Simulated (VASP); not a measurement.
# CaIrO3 (Cmcm) in VASP: single point with LDA

Aim: the single point of CaIrO3 with LDA.

Program: VASP 6.6.1. These are calculated values, not measurements. Logs are shortened: lines on timing, memory, paths and dates and some standing lists are left out, and cuts for length are marked.

### 1 The cell of the first run

It takes space group Cmcm (No. 63, orthorhombic). The conventional cell has a = 3.147 Å, b = 9.869 Å, c = 7.302 Å, α = 90.00°, β = 90.00°, γ = 90.00°. Ca (site symmetry m2m) has 9 O at 2.33 to 3.21 Å and 2 Ir at 3.07 Å and 2 Ca at 3.15 Å within 3.3 Å. Within 2.6 Å of Ir (site symmetry 2/m) lie 6 O at 1.97 to 2.05 Å. Within 2.6 Å of O (site symmetry m2m) lie 2 Ir at 1.97 Å and 2 Ca at 2.33 Å. O (site symmetry m) has 2 Ir at 2.05 Å and 3 Ca at 2.46 to 2.51 Å and 3 O at 2.62 to 2.75 Å within 2.8 Å.

### 2 Single point, LDA, collinear spin

INCAR

```
SYSTEM = CaIrO3
PREC = Accurate
ENCUT = 520
EDIFF = 1E-6
ISMEAR = -1
SIGMA = 0.05
LREAL = .FALSE.
LASPH = .TRUE.
NELM = 150
ALGO = Normal
ISIF = 2
LWAVE = .FALSE.
LCHARG = .TRUE.
ISPIN = 2
MAGMOM = 0 0 0.675 0.675 0 0 0 0 0 0
LORBIT = 11
NUPDOWN = 1.35
LMAXMIX = 4
GGA = CA
LVHAR = .TRUE.
NBANDS = 52
KPAR = 4
```

KPOINTS

```
Automatic mesh
0
G
  13 13 6
  0 0 0
```

POSCAR

```
CaIrO3
1.0
    1.5733000000     -4.9345000000      0.0000000000
    1.5733000000      4.9345000000      0.0000000000
    0.0000000000      0.0000000000      7.3019000000
Ca Ir O
2 2 6
Direct
    0.2498000000      0.7502000000      0.2500000000
    0.7502000000      0.2498000000      0.7500000000
    0.0000000000      0.0000000000      0.0000000000
    0.0000000000      0.0000000000      0.5000000000
    0.9244000000      0.0756000000      0.2500000000
    0.0756000000      0.9244000000      0.7500000000
    0.6276000000      0.3724000000      0.4495000000
    0.3724000000      0.6276000000      0.9495000000
    0.3724000000      0.6276000000      0.5505000000
    0.6276000000      0.3724000000      0.0505000000
```

Potentials or basis: VASP PAW LDA potentials, release 64 (Ca_sv, Ir, O).

The run is started by

```sh
> cat potpaw_LDA.64/Ca_sv/POTCAR potpaw_LDA.64/Ir/POTCAR potpaw_LDA.64/O/POTCAR > POTCAR
> mpirun -np 4 vasp_std > vasp.out
```

OUTCAR:

```text
SYSTEM = CaIrO3
   PREC = Accurate
   ENCUT = 520
   EDIFF = 1E-6
   ISMEAR = -1
   LREAL = .FALSE.
   LASPH = .TRUE.
   NELM = 150
   ISIF = 2
   ISPIN = 2
   LORBIT = 11
   NUPDOWN = 1.35
   GGA = CA

 ion  position               nearest neighbor table
   1  0.250  0.750  0.250-   5 2.33   5 2.33  10 2.46   7 2.46   7 2.46  10 2.46   9 2.51   8 2.51
                             4 3.07   3 3.07
   2  0.750  0.250  0.750-   6 2.33   6 2.33   8 2.46   8 2.46   9 2.46   9 2.46  10 2.51   7 2.51
                             4 3.07   3 3.07
   3  0.000  0.000  0.000-   5 1.97   6 1.97  10 2.05   8 2.05  10 2.05   8 2.05   1 3.07   2 3.07

   4  0.000  0.000  0.500-   5 1.97   6 1.97   7 2.05   9 2.05   7 2.05   9 2.05   1 3.07   2 3.07

   5  0.924  0.076  0.250-   3 1.97   4 1.97   1 2.33   1 2.33
   6  0.076  0.924  0.750-   3 1.97   4 1.97   2 2.33   2 2.33
   7  0.628  0.372  0.450-   4 2.05   4 2.05   1 2.46   1 2.46   2 2.51
   8  0.372  0.628  0.950-   3 2.05   3 2.05   2 2.46   2 2.46   1 2.51
   9  0.372  0.628  0.550-   4 2.05   4 2.05   2 2.46   2 2.46   1 2.51
  10  0.628  0.372  0.050-   3 2.05   3 2.05   1 2.46   1 2.46   2 2.51

  LATTYP: Found a base centered orthorhombic cell.
 ALAT       =     3.1466000000
 B/A-ratio  =     3.1364011949
 C/A-ratio  =     2.3205682324

  Lattice vectors:

 A1 = (   1.5733000000,  -4.9345000000,   0.0000000000)
 A2 = (   1.5733000000,   4.9345000000,   0.0000000000)
 A3 = (   0.0000000000,   0.0000000000,   7.3019000000)

Analysis of symmetry for initial positions (statically):
=====================================================================
 Subroutine PRICEL returns:
 Original cell was already a primitive cell.

 Routine SETGRP: Setting up the symmetry group for a
 base centered orthorhombic supercell.

 Subroutine GETGRP returns: Found  8 space group operations
 (whereof  4 operations were pure point group operations)
 out of a pool of  8 trial point group operations.

The static configuration has the point symmetry C_2h.
 The point group associated with its full space group is D_2h.

Analysis of symmetry for dynamics (positions and initial velocities):
=====================================================================
 Subroutine PRICEL returns:
 Original cell was already a primitive cell.

 Routine SETGRP: Setting up the symmetry group for a
 base centered orthorhombic supercell.

 Subroutine GETGRP returns: Found  8 space group operations
 (whereof  4 operations were pure point group operations)
 out of a pool of  8 trial point group operations.

The dynamic configuration has the point symmetry C_2h.
 The point group associated with its full space group is D_2h.

Analysis of structural, dynamic, and magnetic symmetry:
=====================================================================
 Subroutine PRICEL returns:
 Original cell was already a primitive cell.

 Routine SETGRP: Setting up the symmetry group for a
 base centered orthorhombic supercell.

 Subroutine GETGRP returns: Found  8 space group operations
 (whereof  4 operations were pure point group operations)
 out of a pool of  8 trial point group operations.

The overall configuration has the point symmetry C_2h.
 The point group associated with its full space group is D_2h.

 Subroutine INISYM returns: Found  8 space group operations
 (whereof  4 operations are pure point group operations),
 and found     1 'primitive' translations

----------------------------------------------------------------------------------------

                                     Primitive cell

  volume of cell :     113.3759

  direct lattice vectors                    reciprocal lattice vectors
     1.573300000 -4.934500000  0.000000000     0.317803343 -0.101327389  0.000000000
     1.573300000  4.934500000  0.000000000     0.317803343  0.101327389  0.000000000
     0.000000000  0.000000000  7.301900000     0.000000000  0.000000000  0.136950657

  length of vectors
     5.179243491  5.179243491  7.301900000     0.333565893  0.333565893  0.136950657

  position of ions in fractional coordinates (direct lattice)
     0.249800000  0.750200000  0.250000000
     0.750200000  0.249800000  0.750000000
     0.000000000  0.000000000  0.000000000
     0.000000000  0.000000000  0.500000000
     0.924400000  0.075600000  0.250000000
     0.075600000  0.924400000  0.750000000
     0.627600000  0.372400000  0.449500000
     0.372400000  0.627600000  0.949500000
     0.372400000  0.627600000  0.550500000
     0.627600000  0.372400000  0.050500000

  ion indices of the primitive-cell ions
   primitive index   ion index
                 1           1
                 2           2
                 3           3
                 4           4
                 5           5
                 6           6
                 7           7
                 8           8
                 9           9
                10          10

----------------------------------------------------------------------------------------

 KPOINTS: Automatic mesh

Automatic generation of k-mesh.
 Grid dimensions read from file:
 generate k-points for:   13   13    6

 Generating k-lattice:

  Cartesian coordinates                     Fractional coordinates (reciprocal lattice)
     0.024446411 -0.007794415  0.000000000     0.076923077  0.000000000  0.000000000
     0.024446411  0.007794415  0.000000000     0.000000000  0.076923077  0.000000000
     0.000000000  0.000000000  0.022825109     0.000000000  0.000000000  0.166666667

  Length of vectors
     0.025658915  0.025658915  0.022825109

  Shift w.r.t. Gamma in fractional coordinates (k-lattice)
     0.000000000  0.000000000  0.000000000

 Subroutine IBZKPT returns following result:
 ===========================================

 Found    196 irreducible k-points:

 Following reciprocal coordinates:
            Coordinates               Weight
  0.000000  0.000000  0.000000      1.000000
  0.076923 -0.000000  0.000000      4.000000
  0.153846 -0.000000  0.000000      4.000000
  0.230769 -0.000000  0.000000      4.000000
  0.307692 -0.000000  0.000000      4.000000
  0.384615 -0.000000  0.000000      4.000000
[... 16 lines left out ...]
  0.384615  0.153846  0.000000      4.000000
  0.461538  0.153846  0.000000      4.000000
 [... further k-points ...]
   k-points           NKPTS =    196   k-points in BZ     NKDIM =    196   number of bands    NBANDS=     52
   number of dos      NEDOS =    301   number of ions     NIONS =     10
   total plane-waves  NPLWV =  86400
   dimension x,y,z NGX =    40 NGY =   40 NGZ =   54
   dimension x,y,z NGXF=    80 NGYF=   80 NGZF=  108
   ions per type =               2   2   6
   NGX,Y,Z   is equivalent  to a cutoff of  12.84, 12.84, 12.29 a.u.
   NGXF,Y,Z  is equivalent  to a cutoff of  25.68, 25.68, 24.59 a.u.
 SYSTEM =  CaIrO3
   PREC   = accura    normal or accurate (medium, high low for compatibility)
   ISTART =      0    job   : 0-new  1-cont  2-samecut
   ICHARG =      2    charge: 1-file 2-atom 10-const
   ISPIN  =      2    spin polarized calculation?
   LNONCOLLINEAR =      F non collinear calculations
   LSORBIT =      F    spin-orbit coupling
   LASPH  =      T    aspherical Exc in radial PAW
   ENCUT  =  520.0 eV  38.22 Ry    6.18 a.u.   9.63  9.63 13.58*2*pi/ulx,y,z
   NELM   =    150;   NELMIN=  2; NELMDL= -5     # of ELM steps
   EDIFF  = 0.1E-05   stopping-criterion for ELM
   LREAL  =      F    real-space projection
   EDIFFG = 0.1E-04   stopping-criterion for IOM
   NSW    =      0    number of steps for IOM
   IBRION =     -1    ionic relax: 0-MD 1-quasi-New 2-CG
   NFREE  =      0    steps in history (QN), initial steepest desc. (CG)
   ISIF   =      2    stress and relaxation
   ISYM   =      2    0-nonsym 1-usesym 2-fastsym
   POTIM  = 0.5000    time-step for ionic-motion
   TEBEG  =    0.0;   TEEND  =   0.0 temperature during run
   PSTRESS=    0.0 pullay stress
   NELECT =      74.0000    total number of electrons
   NUPDOWN=       1.3500    fix difference up-down
   EMIN   =  10.00;   EMAX   =-10.00  energy-range for DOS
   EFERMI =   0.00;   METHOD = LEGACY
   ISMEAR =    -1;   SIGMA  =   0.05  broadening in eV -4-tet -1-fermi 0-gaus
   EFERMI_NEDOS =   21; number of points for ismear=-14 and -15
   IALGO  =     38    algorithm
   IMIX   =      4    mixing-type and parameters
     AMIX     =   0.40;   BMIX     =  1.00
     AMIX_MAG =   1.60;   BMIX_MAG =  1.00
  volume/ion in A,a.u.               =      11.34        76.51
  Fermi-wavevector in a.u.,A,eV,Ry     =   1.420077  2.683556 27.437761  2.016619
  Thomas-Fermi vector in A             =   2.541030
   LORBIT       =     11    0 simple, 1 ext, 2 COOP (PROOUT), +10 PAW based schemes
   GGA     = CA    functional components
   LHFCALC =     F    Hartree Fock is set to
   AEXX    =    0.0000 exact exchange contribution
   IVDW    =     0    specifies the selected vdW correction
   LEPSILON=     F    determine dielectric tensor
   LRPA    =     F    only Hartree local field effects (RPA)
 spin polarized calculation
  energy-cutoff  :      520.00
  volume of cell :      113.38
 maximum number of plane-waves:      3078
   NGX = 19   NGY = 19   NGZ = 27

 number of electron      74.0000010 magnetization       1.3500001

 Free energy of the ion-electron system (eV)
  ---------------------------------------------------
  ext. energy  EPLUGINS =         0.00000000
  ---------------------------------------------------
  free energy    TOTEN  =       -77.37658732 eV

  energy without entropy =      -77.33313392  energy(sigma->0) =      -77.35486062

 E-fermi :   5.2328     XC(G=0): -12.1728

 val. band max:        5.3811315152   @ k =   0.3846   0.3846   0.1667
 cond. band min:       5.2406630534   @ k =   0.0769  -0.0000   0.1667
 fundamental gap:     -0.1404684618
 Fermi energy:         5.3844487429

 spin component 1

 k-point     1 :       0.0000    0.0000    0.0000
  band No.  band energies     occupation
      1     -33.5627      1.00000
      2     -33.5482      1.00000
      3     -15.5990      1.00000
      4     -15.4352      1.00000
      5     -15.3509      1.00000
      6     -14.8942      1.00000
[... 1237 lines left out ...]
     48      11.9066      0.00000
     49      12.2209      0.00000

 [... further k-points ...]

 spin component 2

 k-point     1 :       0.0000    0.0000    0.0000
  band No.  band energies     occupation
      1     -33.5573      1.00000
      2     -33.5428      1.00000
      3     -15.5707      1.00000
      4     -15.4057      1.00000
      5     -15.3144      1.00000
      6     -14.8889      1.00000
[... 1237 lines left out ...]
     48      11.9372      0.00000
     49      12.2511      0.00000

 [... further k-points ...]

 [bands above 49 left out]

------------------------ aborting loop because EDIFF is reached ----------------------------------------

  FORCE on cell =-STRESS in cart. coord.  units (eV):
  Direction    XX          YY          ZZ          XY          YZ          ZX
  --------------------------------------------------------------------------------------
  -------------------------------------------------------------------------------------
  Total       -3.7889723     -6.8444886     -5.3652903      0.0000000     -0.0000000      0.0000000
  in kB      -53.5440776    -96.7232802    -75.8199054      0.0000000     -0.0000000      0.0000000
  external PRESSURE =     -75.3624211 kB  Pullay stress =       0.0000000 kB

 VOLUME and BASIS-vectors are now :
 -----------------------------------------------------------------------------
  energy-cutoff  :      520.00
  volume of cell :      113.38
      direct lattice vectors                 reciprocal lattice vectors
     1.573300000 -4.934500000  0.000000000     0.317803343 -0.101327389  0.000000000
     1.573300000  4.934500000  0.000000000     0.317803343  0.101327389  0.000000000
     0.000000000  0.000000000  7.301900000     0.000000000  0.000000000  0.136950657

 POSITION                                       TOTAL-FORCE (eV/Angst)
 -----------------------------------------------------------------------------------
      1.57330      2.46922      1.82547         0.000000      0.027352      0.000000
      1.57330     -2.46922      5.47642         0.000000     -0.027352      0.000000
      0.00000      0.00000      0.00000        -0.000000      0.000000      0.000000
      0.00000      0.00000      3.65095         0.000000      0.000000      0.000000
      1.57330     -4.18840      1.82547         0.000000      0.099173     -0.000000
      1.57330      4.18840      5.47642         0.000000     -0.099173     -0.000000
      1.57330     -1.25928      3.28220         0.000000      0.388526      0.136060
      1.57330      1.25928      6.93315         0.000000     -0.388526      0.136060
      1.57330      1.25928      4.01970         0.000000     -0.388526     -0.136060
      1.57330     -1.25928      0.36875         0.000000      0.388526     -0.136060
 -----------------------------------------------------------------------------------
    total drift:                               -0.000000      0.000000      0.000000

  FREE ENERGIE OF THE ION-ELECTRON SYSTEM (eV)
  ---------------------------------------------------
  free  energy   TOTEN  =       -77.3765873163 eV

  energy  without entropy=      -77.3331339213  energy(sigma->0) =      -77.35486062

 total charge

# of ion       s       p       d       tot
------------------------------------------
    1        2.030   5.863   0.297   8.190
    2        2.030   5.863   0.297   8.190
    3        0.624   0.799   6.876   8.299
    4        0.624   0.799   6.876   8.299
    5        1.546   3.453   0.000   4.999
    6        1.546   3.453   0.000   4.999
    7        1.546   3.411   0.000   4.957
    8        1.546   3.411   0.000   4.957
    9        1.546   3.411   0.000   4.957
   10        1.546   3.411   0.000   4.957
--------------------------------------------------
tot         14.581  33.877  14.345  62.804

 magnetization (x)

# of ion       s       p       d       tot
------------------------------------------
    1        0.002   0.002   0.002   0.006
    2        0.002   0.002   0.002   0.006
    3        0.002   0.002   0.393   0.397
    4        0.002   0.002   0.393   0.397
    5        0.001   0.085   0.000   0.086
    6        0.001   0.085   0.000   0.086
    7        0.001   0.064   0.000   0.065
    8        0.001   0.064   0.000   0.065
    9        0.001   0.064   0.000   0.065
   10        0.001   0.064   0.000   0.065
--------------------------------------------------
tot          0.017   0.431   0.789   1.237
```

Wall time 8.9 min (4 MPI ranks of Intel Xeon 6975P-C (Granite Rapids), shared host); peak memory 1.4 GiB.

What came out:

| Property | Result |
| --- | --- |
| Free energy | -77.3766 eV |
| Pressure | -7.5 GPa |
| Largest force | 0.412 eV/Å |
| Net moment | 1.35 μB per cell |
| Site moments | Ca +0.01; Ir +0.40; O +0.09, +0.07 (each value once) μB |
| Valence electrons inside the program's atomic spheres | Ca 8.19; Ir 8.30; O 5.00, 4.96 (each value once) |

Forces on the atoms (eV/Å):
```
Ca   0.000  0.027  0.000
Ca   0.000 -0.027  0.000
Ir   0.000  0.000  0.000
Ir   0.000  0.000  0.000
O    0.000  0.099  0.000
O    0.000 -0.099  0.000
O    0.000  0.389  0.136
O    0.000 -0.389  0.136
O    0.000 -0.389 -0.136
O    0.000  0.389 -0.136
```

Stress tensor (GPa, compression positive):
```
-5.35  0.00  0.00
 0.00 -9.67  0.00
 0.00  0.00 -7.58
```

Caveat: the cell stands under tension; spin-orbit coupling is left out, which moves the levels of the heavy elements; the total moment is fixed, so each spin has its own Fermi level.
